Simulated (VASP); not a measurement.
Wanted: the native input for a VASP 6.6.1 run.

* Task: single point
* Functional: PBEsol
* Potentials or basis: VASP PAW PBE potentials, release 64 (Sb, As)
* Cutoff: 520 eV
* k mesh: 14 × 14 × 14
* Occupations: gaussian, width 0.15 eV
* Spin: no spin polarisation
* Dipole correction: no
* Further INCAR settings: ALGO = Normal; EDIFF = 1e-06; NBANDS = 12

The structure of SbAs lies in POSCAR:

```
SbAs
1.0
    2.2617104280      1.3057991244      3.3272296476
   -1.9630043594      1.1333310995      3.2052763373
   -0.0000086565     -2.2666771928      3.2052763372
Sb As
1 1
Direct
    0.5000000000      0.5000000000      0.5000000000
    0.0000000000      0.0000000000      0.0000000000
```

These files were run (other wordings do the same):

INCAR

```
SYSTEM = SbAs
PREC = Accurate ; ENCUT = 520
EDIFF = 1E-6 ; ISMEAR = 0
SIGMA = 0.15 ; LREAL = .False.
LASPH = .True. ; NELM = 100
ALGO = Normal ; ISIF = 2
LWAVE = .False. ; LCHARG = .False.
GGA = PS ; NBANDS = 12
```

KPOINTS

```
Automatic mesh
0
Gamma
  14 14 14
  0 0 0
```

Potentials or basis: VASP PAW PBE potentials, release 64 (Sb, As).

Launch:

```sh
$ cat potpaw_PBE.64/Sb/POTCAR potpaw_PBE.64/As/POTCAR > POTCAR
$ mpirun -np 1 vasp_std > vasp.out
```

Results of the run:

```
Pressure               : 0.0 GPa
Band gap on the k mesh : zero (bands 5 and 6 overlap by 1.57 eV)
```

Caveat: the PAW data sets were made with another functional, which shifts forces and pressure a little; spin-orbit coupling is left out, which moves the levels of the heavy elements.

Wall time 2.3 min on 1 thread of AMD EPYC 9R45 96-Core Processor (Zen 5) (shared host), peak memory 0.53 GiB.
